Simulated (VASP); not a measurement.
# TaRu (Pmmm) in VASP: a series of runs, part 2 of 2

VASP 6.6.1. Earlier steps stand in the parts before.

## Step 3: Single point, r2SCAN (strain -0.0750 x Voigt [1, -1, 0, 0, 0, 0])

POSCAR reads:

```
TaRu
1.0
    2.8240250000      0.0000000000      0.0000000000
    0.0000000000      3.2819750000      0.0000000000
    0.0000000000      0.0000000000      3.3890000000
Ta Ru
1 1
Direct
    0.5000000000      0.5000000000      0.5000000000
    0.0000000000      0.0000000000      0.0000000000
```

INCAR.step1 reads:

```
PREC     = Accurate       # precision mode
ENCUT    = 520            # plane-wave cutoff, eV
ISMEAR   = 0              # smearing method
SIGMA    = 0.15           # smearing width, eV
LREAL    = False          # projectors in reciprocal space
LASPH    = True           # aspherical terms in the spheres
NELM     = 80             # most SCF steps
NBANDS   = 20             # bands
GGA      = PE             # functional
ALGO     = Normal         # electronic algorithm
EDIFF    = 1E-4           # SCF threshold, eV
LWAVE    = True           # write WAVECAR
LCHARG   = False          # write CHGCAR
```

INCAR.step2 reads:

```
PREC     = Accurate       # precision mode
ENCUT    = 520            # plane-wave cutoff, eV
EDIFF    = 1E-6           # SCF threshold, eV
ISMEAR   = 0              # smearing method
SIGMA    = 0.15           # smearing width, eV
LREAL    = False          # projectors in reciprocal space
LASPH    = True           # aspherical terms in the spheres
NELM     = 80             # most SCF steps
ALGO     = Normal         # electronic algorithm
ISIF     = 2              # what is computed and relaxed
LWAVE    = False          # write WAVECAR
LCHARG   = False          # write CHGCAR
METAGGA  = R2SCAN         # meta-GGA
LMIXTAU  = True         
NBANDS   = 20             # bands
ISTART   = 1
```

KPOINTS reads:

```
regular mesh
0
Gamma
  16 16 14
```

Potentials or basis: VASP PAW PBE potentials, release 64 (Ta_pv, Ru_pv).

Launch:

```
> cat potpaw_PBE.64/Ta_pv/POTCAR potpaw_PBE.64/Ru_pv/POTCAR > POTCAR
> cp INCAR.step1 INCAR
> mpirun -np 1 vasp_std > vasp.out
> cp INCAR.step2 INCAR
> mpirun -np 1 vasp_std > vasp.out
```

OUTCAR:

```text
PREC = Accurate
   ENCUT = 520
   EDIFF = 1E-6
   ISMEAR = 0
   LREAL = False
   LASPH = True
   NELM = 80
   ISIF = 2
   METAGGA = R2SCAN
   ISTART = 1

 ion  position               nearest neighbor table
   1  0.500  0.500  0.500-   2 2.75   2 2.75   2 2.75   2 2.75   2 2.75   2 2.75   2 2.75   2 2.75

   2  0.000  0.000  0.000-   1 2.75   1 2.75   1 2.75   1 2.75   1 2.75   1 2.75   1 2.75   1 2.75

  LATTYP: Found a simple orthorhombic cell.
 ALAT       =     2.8240250000
[... 746 lines left out ...]

  FORCE on cell =-STRESS in cart. coord.  units (eV):
  Direction    XX          YY          ZZ          XY          YZ          ZX
  --------------------------------------------------------------------------------------
  -------------------------------------------------------------------------------------
  Total        3.9796590     -1.7943910     -0.5813048      0.0000000      0.0000000      0.0000000
  in kB      202.9930008    -91.5276435    -29.6509832      0.0000000      0.0000000      0.0000000
  external PRESSURE =      27.2714581 kB  Pullay stress =       0.0000000 kB

 VOLUME and BASIS-vectors are now :
 -----------------------------------------------------------------------------
  energy-cutoff  :      520.00
  volume of cell :       31.41
      direct lattice vectors                 reciprocal lattice vectors
     2.824025000  0.000000000  0.000000000     0.354104514  0.000000000  0.000000000
     0.000000000  3.281975000  0.000000000     0.000000000  0.304694582  0.000000000
     0.000000000  0.000000000  3.389000000     0.000000000  0.000000000  0.295072293

 POSITION                                       TOTAL-FORCE (eV/Angst)
 -----------------------------------------------------------------------------------
      1.41201      1.64099      1.69450         0.000000      0.000000      0.000000
      0.00000      0.00000      0.00000         0.000000      0.000000      0.000000
 -----------------------------------------------------------------------------------
    total drift:                                0.000000      0.000000     -0.000000

  FREE ENERGIE OF THE ION-ELECTRON SYSTEM (eV)
  ---------------------------------------------------
  free  energy   TOTEN  =       -74.4876623209 eV

  energy  without entropy=      -74.4674700145  energy(sigma->0) =      -74.47756617
```

Run time: 13 min. Hardware: 1 thread of Intel Xeon 6975P-C, shared host; peak memory 0.49 GiB.

Results:

| Quantity | Value |
| --- | --- |
| Free energy | -74.4877 eV |
| Pressure | 2.7 GPa |

Stress tensor (GPa, compression positive):
```
20.30  0.00  0.00
 0.00 -9.15  0.00
 0.00  0.00 -2.97
```

Levels at points of the mesh, in eV from the Fermi level:
| k point | band 10 | band 11 | band 12 | band 13 | band 14 | band 15 |
| --- | --- | --- | --- | --- | --- | --- |
| (0.00, 0.00, 0.00) | -3.15 | -1.33 | -1.15 | -0.02 | 2.61 | 4.87 |
| (0.50, 0.00, 0.00) | -2.80 | -2.65 | -1.48 | -1.33 | -0.85 | -0.49 |
| (0.00, 0.50, 0.00) | -2.53 | -2.42 | -1.18 | -0.58 | -0.32 | 0.75 |
| (0.50, 0.50, 0.00) | -4.59 | 0.00 | 1.61 | 1.69 | 2.24 | 2.98 |
| (0.00, 0.00, 0.50) | -2.54 | -2.31 | -1.11 | -0.52 | 0.10 | 0.24 |
| (0.50, 0.00, 0.50) | -4.26 | -0.42 | 1.36 | 1.49 | 2.18 | 2.35 |
| (0.00, 0.50, 0.50) | -2.33 | -0.94 | -0.31 | 0.00 | 0.04 | 0.14 |
| (0.50, 0.50, 0.50) | -3.15 | -3.09 | -1.90 | -0.19 | 0.72 | 4.30 |

Caveat: the cell differs from its parent crystal (strain -0.0750 x Voigt [1, -1, 0, 0, 0, 0]); the PAW data sets were made with another functional, which shifts forces and pressure a little; spin-orbit coupling is left out, which moves the levels of the heavy elements.

## Step 4: Single point, r2SCAN (strain +0.0375 x Voigt [1, -1, 0, 0, 0, 0])

POSCAR reads:

```
TaRu
1.0
    3.1674875000      0.0000000000      0.0000000000
    0.0000000000      2.9385125000      0.0000000000
    0.0000000000      0.0000000000      3.3890000000
Ta Ru
1 1
Direct
    0.5000000000      0.5000000000      0.5000000000
    0.0000000000      0.0000000000      0.0000000000
```

INCAR.step1 reads:

```
SYSTEM = TaRu
  PREC = Accurate
  ENCUT = 520
  ISMEAR = 0
  SIGMA = 0.15
  LREAL = .FALSE.
  LASPH = .TRUE.
  NELM = 80
  NBANDS = 20
  GGA = PE
  ALGO = Normal
  EDIFF = 1E-4
  LWAVE = .TRUE.
  LCHARG = .FALSE.
```

INCAR.step2 reads:

```
SYSTEM = TaRu
  PREC = Accurate
  ENCUT = 520
  EDIFF = 1E-7
  ISMEAR = 0
  SIGMA = 0.15
  LREAL = .FALSE.
  LASPH = .TRUE.
  NELM = 80
  ALGO = Normal
  ISIF = 2
  LWAVE = .FALSE.
  LCHARG = .FALSE.
  METAGGA = R2SCAN
  LMIXTAU = .TRUE.
  NBANDS = 20
  ISTART = 1
```

KPOINTS reads:

```
Automatic mesh
0
G
  16 16 14
  0 0 0
```

Launch:

```
> cat potpaw_PBE.64/Ta_pv/POTCAR potpaw_PBE.64/Ru_pv/POTCAR > POTCAR
> cp INCAR.step1 INCAR
> mpirun -np 1 vasp_std > vasp.out
> cp INCAR.step2 INCAR
> mpirun -np 1 vasp_std > vasp.out
```

Run time: 14 min. Hardware: 1 thread of Intel Xeon Platinum 8259CL at 2.50GHz (Skylake/Cascade Lake), shared host; peak memory 0.49 GiB.

The run converged. Its results:

```yaml
Free_energy: -74.6554 eV
Pressure: 0.5 GPa
```

Stress tensor (GPa, compression positive):
```
-6.92  0.00  0.00
 0.00  8.56  0.00
 0.00  0.00 -0.04
```

Levels at points of the mesh, in eV from the Fermi level:
| k point | band 8 | band 9 | band 10 | band 11 | band 12 | band 13 | band 14 | band 15 | band 16 | band 17 |
| --- | --- | --- | --- | --- | --- | --- | --- | --- | --- | --- |
| (0.00, 0.00, 0.00) | -6.10 | -5.82 | -2.90 | -1.98 | -1.51 | 0.36 | 2.16 | 4.63 | 4.64 | 4.68 |
| (0.50, 0.00, 0.00) | -4.81 | -3.79 | -2.71 | -2.30 | -1.76 | -1.03 | -0.54 | 1.19 | 1.30 | 2.98 |
| (0.00, 0.50, 0.00) | -4.36 | -3.55 | -2.83 | -2.48 | -1.76 | -1.49 | -0.80 | -0.02 | 2.31 | 2.58 |
| (0.50, 0.50, 0.00) | -6.10 | -4.77 | -4.75 | 0.21 | 1.33 | 1.36 | 1.58 | 3.07 | 4.58 | 4.98 |
| (0.00, 0.00, 0.50) | -5.12 | -3.98 | -2.60 | -2.22 | -1.61 | -0.86 | 0.10 | 0.40 | 1.46 | 3.39 |
| (0.50, 0.00, 0.50) | -5.92 | -3.12 | -3.05 | -0.89 | 0.08 | 0.12 | 0.19 | 0.64 | 4.12 | 4.73 |
| (0.00, 0.50, 0.50) | -6.03 | -4.07 | -4.02 | -0.68 | 0.80 | 0.90 | 1.38 | 1.75 | 4.33 | 4.92 |
| (0.50, 0.50, 0.50) | -3.83 | -3.48 | -3.32 | -2.96 | -2.37 | -0.28 | 0.50 | 4.12 | 5.27 | 8.34 |

Caveat: the cell differs from its parent crystal (strain +0.0375 x Voigt [1, -1, 0, 0, 0, 0]); the PAW data sets were made with another functional, which shifts forces and pressure a little; spin-orbit coupling is left out, which moves the levels of the heavy elements.

## Step 5: Single point, r2SCAN (strain +0.0937 x Voigt [1, -1, 0, 0, 0, 0])

POSCAR reads:

```
TaRu
1.0
    3.3390661000      0.0000000000      0.0000000000
    0.0000000000      2.7669339000      0.0000000000
    0.0000000000      0.0000000000      3.3890000000
Ta Ru
1 1
Direct
    0.5000000000      0.5000000000      0.5000000000
    0.0000000000      0.0000000000      0.0000000000
```

INCAR.step1 reads:

```
SYSTEM = TaRu
PREC = Accurate
ENCUT = 520
ISMEAR = 0
SIGMA = 0.15
LREAL = .False.
LASPH = .True.
NELM = 100
NBANDS = 20
GGA = PE
ALGO = Normal
EDIFF = 1E-4
LWAVE = .True.
LCHARG = .False.
```

INCAR.step2 reads:

```
SYSTEM = TaRu
PREC = Accurate
ENCUT = 520
EDIFF = 1E-6
ISMEAR = 0
SIGMA = 0.15
LREAL = .False.
LASPH = .True.
NELM = 100
ALGO = Normal
ISIF = 2
LWAVE = .False.
LCHARG = .True.
METAGGA = R2SCAN
LMIXTAU = .True.
LELF = .True.
LVHAR = .True.
NBANDS = 20
ISTART = 1
```

KPOINTS reads:

```
Automatic mesh
0
Gamma
  16 16 14
  0 0 0
```

Launch:

```
> cat potpaw_PBE.64/Ta_pv/POTCAR potpaw_PBE.64/Ru_pv/POTCAR > POTCAR
> cp INCAR.step1 INCAR
> mpirun -np 1 vasp_std > vasp.out
> cp INCAR.step2 INCAR
> mpirun -np 1 vasp_std > vasp.out
```

Wall time 21 min (1 thread of Intel Xeon Platinum 8488C (Sapphire Rapids), shared host); peak memory 0.5 GiB.

The run converged. Its results:

```
Free energy : -74.3612 eV
Pressure    : 4.6 GPa
```

Stress tensor (GPa, compression positive):
```
-8.79  0.00  0.00
 0.00 27.81  0.00
 0.00  0.00 -5.30
```

Levels at points of the mesh, in eV from the Fermi level:
| k point | band 8 | band 9 | band 10 | band 11 | band 12 | band 13 | band 14 | band 15 | band 16 | band 17 |
| --- | --- | --- | --- | --- | --- | --- | --- | --- | --- | --- |
| (0.00, 0.00, 0.00) | -5.99 | -5.56 | -3.25 | -1.00 | -0.92 | -0.27 | 2.82 | 5.00 | 5.16 | 5.17 |
| (0.50, 0.00, 0.00) | -4.87 | -3.79 | -2.49 | -2.44 | -0.87 | -0.34 | -0.23 | 0.54 | 2.64 | 3.91 |
| (0.00, 0.50, 0.00) | -3.70 | -3.12 | -2.80 | -2.74 | -1.45 | -1.11 | -0.89 | -0.73 | 2.26 | 4.04 |
| (0.50, 0.50, 0.00) | -5.89 | -4.52 | -4.52 | -0.10 | 1.77 | 1.89 | 2.58 | 2.92 | 4.27 | 5.26 |
| (0.00, 0.00, 0.50) | -4.93 | -3.83 | -2.54 | -2.34 | -0.84 | -0.32 | -0.04 | 0.32 | 2.67 | 3.57 |
| (0.50, 0.00, 0.50) | -5.65 | -1.98 | -1.96 | -1.05 | -0.41 | -0.12 | -0.04 | -0.02 | 3.80 | 5.31 |
| (0.00, 0.50, 0.50) | -5.87 | -4.39 | -4.36 | -0.29 | 1.66 | 1.80 | 2.56 | 2.63 | 4.20 | 5.22 |
| (0.50, 0.50, 0.50) | -3.91 | -3.22 | -3.16 | -2.97 | -1.67 | -0.14 | 0.83 | 4.38 | 5.04 | 9.10 |

Caveat: the cell differs from its parent crystal (strain +0.0937 x Voigt [1, -1, 0, 0, 0, 0]); the PAW data sets were made with another functional, which shifts forces and pressure a little; spin-orbit coupling is left out, which moves the levels of the heavy elements.

## Step 6: The runs side by side

| cell | gap on the mesh (eV) | pressure (GPa) |
| --- | --- | --- |
| a = 3.110, b = 2.996, c = 3.389 Å, 2 atoms | none | 0.0 |
| a = 2.824, b = 3.282, c = 3.389 Å, 2 atoms | none | 2.7 |
| a = 3.167, b = 2.939, c = 3.389 Å, 2 atoms | none | 0.5 |
| a = 3.339, b = 2.767, c = 3.389 Å, 2 atoms | none | 4.6 |

Alike in all rows: task single point; level r2SCAN; potentials or basis VASP PAW PBE potentials, release 64 (Ta_pv, Ru_pv); no spin polarisation; k mesh 16 × 16 × 14; cutoff (eV) 520; smearing gaussian 0.15 eV.

Caveats: the PAW data sets were made with another functional, which shifts forces and pressure a little; spin-orbit coupling is left out, which moves the levels of the heavy elements.

Absolute energies hang on the potentials; compare differences alone.
